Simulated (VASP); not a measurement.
# Sr2Mg (I4/mmm) in VASP: single point with PBEsol

Aim: the single point of Sr2Mg with PBEsol.

All numbers are computed with VASP 6.6.1; they aren't measurements. Logs are shortened: lines on timing, memory, paths and dates and some standing lists are left out, and cuts for length are marked.

### 1 The cell of the first run

The structure is tetragonal, space group I4/mmm (No. 139). Conventional cell: a = 4.236 Å, b = 4.236 Å, c = 14.495 Å, α = 90.00°, β = 90.00°, γ = 90.00°. Sr (site symmetry 4mm) has 4 Mg at 3.63 Å and 9 Sr at 4.12 to 4.33 Å within 4.8 Å. Mg (site symmetry 4/mmm) has 8 Sr at 3.63 Å and 4 Mg at 4.24 Å within 4.8 Å.

### 2 Single point, PBEsol

Input file INCAR:

```
ALGO = Normal
EDIFF = 1E-6
ENCUT = 600
GGA = PS
GGA_COMPAT = F
ISIF = 2
ISMEAR = 0
LASPH = T
LCHARG = F
LREAL = F
LWAVE = F
NBANDS = 18
NELM = 120
PREC = Accurate
SIGMA = 0.1
```

Input file KPOINTS:

```
k-points
0
Gamma
  9 9 9
```

Input file POSCAR:

```
Sr2Mg
1.0
   -2.1182100000      2.1182100000      7.2474900000
    2.1182100000     -2.1182100000      7.2474900000
    2.1182100000      2.1182100000     -7.2474900000
Sr Mg
2 1
Direct
    0.3580300000      0.3580300000      0.0000000000
    0.6419700000      0.6419700000      0.0000000000
    0.0000000000      0.0000000000      0.0000000000
```

Potentials or basis: VASP PAW PBE potentials, release 64 (Sr_sv, Mg).

Launch:

```
> cat potpaw_PBE.64/Sr_sv/POTCAR potpaw_PBE.64/Mg/POTCAR > POTCAR
> mpirun -np 1 vasp_std > vasp.out
```

OUTCAR:

```text
EDIFF = 1E-6
   ENCUT = 600
   GGA = PS
   ISIF = 2
   ISMEAR = 0
   LASPH = T
   LREAL = F
   NELM = 120
   PREC = Accurate

 ion  position               nearest neighbor table
   1  0.358  0.358  0.000-   3 3.63   3 3.63   3 3.63   3 3.63   2 4.12   2 4.33   2 4.33   2 4.33
                             2 4.33
   2  0.642  0.642  0.000-   3 3.63   3 3.63   3 3.63   3 3.63   1 4.12   1 4.33   1 4.33   1 4.33
                             1 4.33
   3  0.000  0.000  0.000-   2 3.63   2 3.63   1 3.63   2 3.63   1 3.63   1 3.63   2 3.63   1 3.63

  LATTYP: Found a body centered tetragonal cell.
 ALAT       =     4.2364200000
 C/A-ratio  =     3.4215162803

  Lattice vectors:

 A1 = (  -2.1182100000,   2.1182100000,   7.2474900000)
 A2 = (   2.1182100000,  -2.1182100000,   7.2474900000)
 A3 = (   2.1182100000,   2.1182100000,  -7.2474900000)

Analysis of symmetry for initial positions (statically):
=====================================================================
 Subroutine PRICEL returns:
 Original cell was already a primitive cell.

 Routine SETGRP: Setting up the symmetry group for a
 body centered tetragonal supercell.

 Subroutine GETGRP returns: Found 16 space group operations
 (whereof 16 operations were pure point group operations)
 out of a pool of 16 trial point group operations.

The static configuration has the point symmetry D_4h.

Analysis of symmetry for dynamics (positions and initial velocities):
=====================================================================
 Subroutine PRICEL returns:
 Original cell was already a primitive cell.

 Routine SETGRP: Setting up the symmetry group for a
 body centered tetragonal supercell.

 Subroutine GETGRP returns: Found 16 space group operations
 (whereof 16 operations were pure point group operations)
 out of a pool of 16 trial point group operations.

The dynamic configuration has the point symmetry D_4h.

 Subroutine INISYM returns: Found 16 space group operations
 (whereof 16 operations are pure point group operations),
 and found     1 'primitive' translations

----------------------------------------------------------------------------------------

                                     Primitive cell

  volume of cell :     130.0725

  direct lattice vectors                    reciprocal lattice vectors
    -2.118210000  2.118210000  7.247490000     0.000000000  0.236048362  0.068989402
     2.118210000 -2.118210000  7.247490000     0.236048362  0.000000000  0.068989402
     2.118210000  2.118210000 -7.247490000     0.236048362  0.236048362  0.000000000

  length of vectors
     7.842176899  7.842176899  7.842176899     0.245923497  0.245923497  0.333822794

  position of ions in fractional coordinates (direct lattice)
     0.358030000  0.358030000  0.000000000
     0.641970000  0.641970000  0.000000000
     0.000000000  0.000000000  0.000000000

  ion indices of the primitive-cell ions
   primitive index   ion index
                 1           1
                 2           2
                 3           3

----------------------------------------------------------------------------------------

 KPOINTS: k-points

Automatic generation of k-mesh.
 Grid dimensions read from file:
 generate k-points for:    9    9    9

 Generating k-lattice:

  Cartesian coordinates                     Fractional coordinates (reciprocal lattice)
     0.000000000  0.026227596  0.007665489     0.111111111  0.000000000 -0.000000000
     0.026227596  0.000000000  0.007665489     0.000000000  0.111111111 -0.000000000
     0.026227596  0.026227596  0.000000000     0.000000000  0.000000000  0.111111111

  Length of vectors
     0.027324833  0.027324833  0.037091422

  Shift w.r.t. Gamma in fractional coordinates (k-lattice)
     0.000000000  0.000000000  0.000000000

 Subroutine IBZKPT returns following result:
 ===========================================

 Found     75 irreducible k-points:

 Following reciprocal coordinates:
            Coordinates               Weight
  0.000000  0.000000  0.000000      1.000000
  0.111111  0.000000  0.000000      8.000000
  0.222222  0.000000 -0.000000      8.000000
  0.333333  0.000000  0.000000      8.000000
  0.444444  0.000000 -0.000000      8.000000
  0.111111  0.111111  0.000000      8.000000
[... 16 lines left out ...]
 -0.333333  0.333333  0.000000      4.000000
  0.444444  0.444444  0.000000      8.000000
 [... further k-points ...]
   k-points           NKPTS =     75   k-points in BZ     NKDIM =     75   number of bands    NBANDS=     18
   number of dos      NEDOS =    301   number of ions     NIONS =      3
   total plane-waves  NPLWV = 262144
   dimension x,y,z NGX =    64 NGY =   64 NGZ =   64
   dimension x,y,z NGXF=   128 NGYF=  128 NGZF=  128
   ions per type =               2   1
   NGX,Y,Z   is equivalent  to a cutoff of  13.57, 13.57, 13.57 a.u.
   NGXF,Y,Z  is equivalent  to a cutoff of  27.13, 27.13, 27.13 a.u.
 SYSTEM =  unknown system
   PREC   = accura    normal or accurate (medium, high low for compatibility)
   ISTART =      0    job   : 0-new  1-cont  2-samecut
   ICHARG =      2    charge: 1-file 2-atom 10-const
   ISPIN  =      1    spin polarized calculation?
   LNONCOLLINEAR =      F non collinear calculations
   LSORBIT =      F    spin-orbit coupling
   LASPH  =      T    aspherical Exc in radial PAW
   ENCUT  =  600.0 eV  44.10 Ry    6.64 a.u.  15.66 15.66 15.66*2*pi/ulx,y,z
   NELM   =    120;   NELMIN=  2; NELMDL= -5     # of ELM steps
   EDIFF  = 0.1E-05   stopping-criterion for ELM
   LREAL  =      F    real-space projection
   EDIFFG = 0.1E-04   stopping-criterion for IOM
   NSW    =      0    number of steps for IOM
   IBRION =     -1    ionic relax: 0-MD 1-quasi-New 2-CG
   NFREE  =      0    steps in history (QN), initial steepest desc. (CG)
   ISIF   =      2    stress and relaxation
   ISYM   =      2    0-nonsym 1-usesym 2-fastsym
   POTIM  = 0.5000    time-step for ionic-motion
   TEBEG  =    0.0;   TEEND  =   0.0 temperature during run
   PSTRESS=    0.0 pullay stress
   NELECT =      22.0000    total number of electrons
   NUPDOWN=      -1.0000    fix difference up-down
   EMIN   =  10.00;   EMAX   =-10.00  energy-range for DOS
   EFERMI =   0.00;   METHOD = LEGACY
   ISMEAR =     0;   SIGMA  =   0.10  broadening in eV -4-tet -1-fermi 0-gaus
   EFERMI_NEDOS =   21; number of points for ismear=-14 and -15
   IALGO  =     38    algorithm
   IMIX   =      4    mixing-type and parameters
     AMIX     =   0.40;   BMIX     =  1.00
     AMIX_MAG =   1.60;   BMIX_MAG =  1.00
  volume/ion in A,a.u.               =      43.36       292.59
  Fermi-wavevector in a.u.,A,eV,Ry     =   0.905358  1.710879 11.152338  0.819674
  Thomas-Fermi vector in A             =   2.028916
   LORBIT       =      0    0 simple, 1 ext, 2 COOP (PROOUT), +10 PAW based schemes
   GGA     = PS    functional components
   LHFCALC =     F    Hartree Fock is set to
   AEXX    =    0.0000 exact exchange contribution
   IVDW    =     0    specifies the selected vdW correction
   LEPSILON=     F    determine dielectric tensor
   LRPA    =     F    only Hartree local field effects (RPA)
 non-spin polarized calculation
 Gauss-broadening in eV      SIGMA  =   0.10
  energy-cutoff  :      600.00
  volume of cell :      130.07
 maximum number of plane-waves:      4369
   NGX = 31   NGY = 31   NGZ = 31

 number of electron      22.0000000 magnetization

 Free energy of the ion-electron system (eV)
  ---------------------------------------------------
  ext. energy  EPLUGINS =         0.00000000
  ---------------------------------------------------
  free energy    TOTEN  =        -5.50232155 eV

  energy without entropy =       -5.48687388  energy(sigma->0) =       -5.49459772

 E-fermi :   1.5608     XC(G=0):  -7.7131

 val. band max:        1.5258596780   @ k =   0.2222   0.2222   0.1111
 cond. band min:       1.5646691776   @ k =  -0.2222  -0.2222   0.1111
 fundamental gap:      0.0388094996
 Fermi energy:         1.5607921908

 k-point     1 :       0.0000    0.0000    0.0000
  band No.  band energies     occupation
      1     -34.6334      2.00000
      2     -34.6217      2.00000
      3     -16.7364      2.00000
      4     -16.5940      2.00000
      5     -16.5940      2.00000
      6     -16.5718      2.00000
[... 10 lines left out ...]
     17       4.8157      0.00000
     18       4.8157      0.00000

 k-point     2 :       0.1111    0.0000    0.0000
  band No.  band energies     occupation
      1     -34.6325      2.00000
      2     -34.6214      2.00000
      3     -16.7317      2.00000
      4     -16.6110      2.00000
      5     -16.5922      2.00000
      6     -16.5859      2.00000
[... 10 lines left out ...]
     17       4.6561      0.00000
     18       4.8350      0.00000

 k-point     3 :       0.2222    0.0000   -0.0000
  band No.  band energies     occupation
      1     -34.6300      2.00000
      2     -34.6207      2.00000
      3     -16.7207      2.00000
      4     -16.6482      2.00000
      5     -16.6195      2.00000
      6     -16.5875      2.00000
[... 10 lines left out ...]
     17       4.7238      0.00000
     18       5.1813      0.00000

 k-point     4 :       0.3333    0.0000    0.0000
  band No.  band energies     occupation
      1     -34.6269      2.00000
      2     -34.6202      2.00000
      3     -16.7146      2.00000
      4     -16.6882      2.00000
      5     -16.6478      2.00000
      6     -16.5816      2.00000
[... 375 lines left out ...]
      4     -16.6956      2.00000
      5     -16.6664      2.00000
      6     -16.6498      2.00000
[... 10 lines left out ...]
     17       4.3800      0.00000
     18       4.8554      0.00000

 k-point    23 :      -0.3333    0.3333    0.0000
  band No.  band energies     occupation
      1     -34.6225      2.00000
      2     -34.6167      2.00000
      3     -16.7023      2.00000
      4     -16.6777      2.00000
      5     -16.6628      2.00000
      6     -16.6505      2.00000
[... 10 lines left out ...]
     17       4.3651      0.00000
     18       5.1838      0.00000

 k-point    24 :       0.4444    0.4444    0.0000
  band No.  band energies     occupation
      1     -34.6191      2.00000
      2     -34.6154      2.00000
      3     -16.7116      2.00000
      4     -16.7025      2.00000
      5     -16.6744      2.00000
      6     -16.6562      2.00000
[... 10 lines left out ...]
     17       4.4950      0.00000
     18       4.5055      0.00000

 [... further k-points ...]

------------------------ aborting loop because EDIFF is reached ----------------------------------------

  FORCE on cell =-STRESS in cart. coord.  units (eV):
  Direction    XX          YY          ZZ          XY          YZ          ZX
  --------------------------------------------------------------------------------------
  -------------------------------------------------------------------------------------
  Total       -0.7453550     -0.7453550     -0.7016559      0.0000000      0.0000000      0.0000000
  in kB       -9.1809603     -9.1809603     -8.6426941      0.0000000      0.0000000      0.0000000
  external PRESSURE =      -9.0015383 kB  Pullay stress =       0.0000000 kB

 VOLUME and BASIS-vectors are now :
 -----------------------------------------------------------------------------
  energy-cutoff  :      600.00
  volume of cell :      130.07
      direct lattice vectors                 reciprocal lattice vectors
    -2.118210000  2.118210000  7.247490000     0.000000000  0.236048362  0.068989402
     2.118210000 -2.118210000  7.247490000     0.236048362  0.000000000  0.068989402
     2.118210000  2.118210000 -7.247490000     0.236048362  0.236048362  0.000000000

 POSITION                                       TOTAL-FORCE (eV/Angst)
 -----------------------------------------------------------------------------------
      0.00000      0.00000      5.18964         0.000000      0.000000     -0.006613
      0.00000      0.00000      9.30534        -0.000000     -0.000000      0.006613
      0.00000      0.00000      0.00000         0.000000      0.000000      0.000000
 -----------------------------------------------------------------------------------
    total drift:                               -0.000000      0.000000      0.000000

  FREE ENERGIE OF THE ION-ELECTRON SYSTEM (eV)
  ---------------------------------------------------
  free  energy   TOTEN  =        -5.5023215509 eV

  energy  without entropy=       -5.4868738813  energy(sigma->0) =       -5.49459772
```

It took 6.4 min on 1 thread of Intel Xeon 8481C, shared host; peak memory 0.67 GiB.

Results:

```
Free energy            : -5.5023 eV
Pressure               : -0.9 GPa
Largest force          : 0.007 eV/Å
Band gap on the k mesh : zero (bands 11 and 12 overlap by 0.86 eV)
```

Forces in eV/Å, atoms in the order of the input:
```
Sr   0.000  0.000 -0.007
Sr   0.000  0.000  0.007
Mg   0.000  0.000  0.000
```

Caveat: the PAW data sets were made with another functional, which shifts forces and pressure a little.

The gap in the log of VASP goes by the Fermi energy; the results here count the filled bands.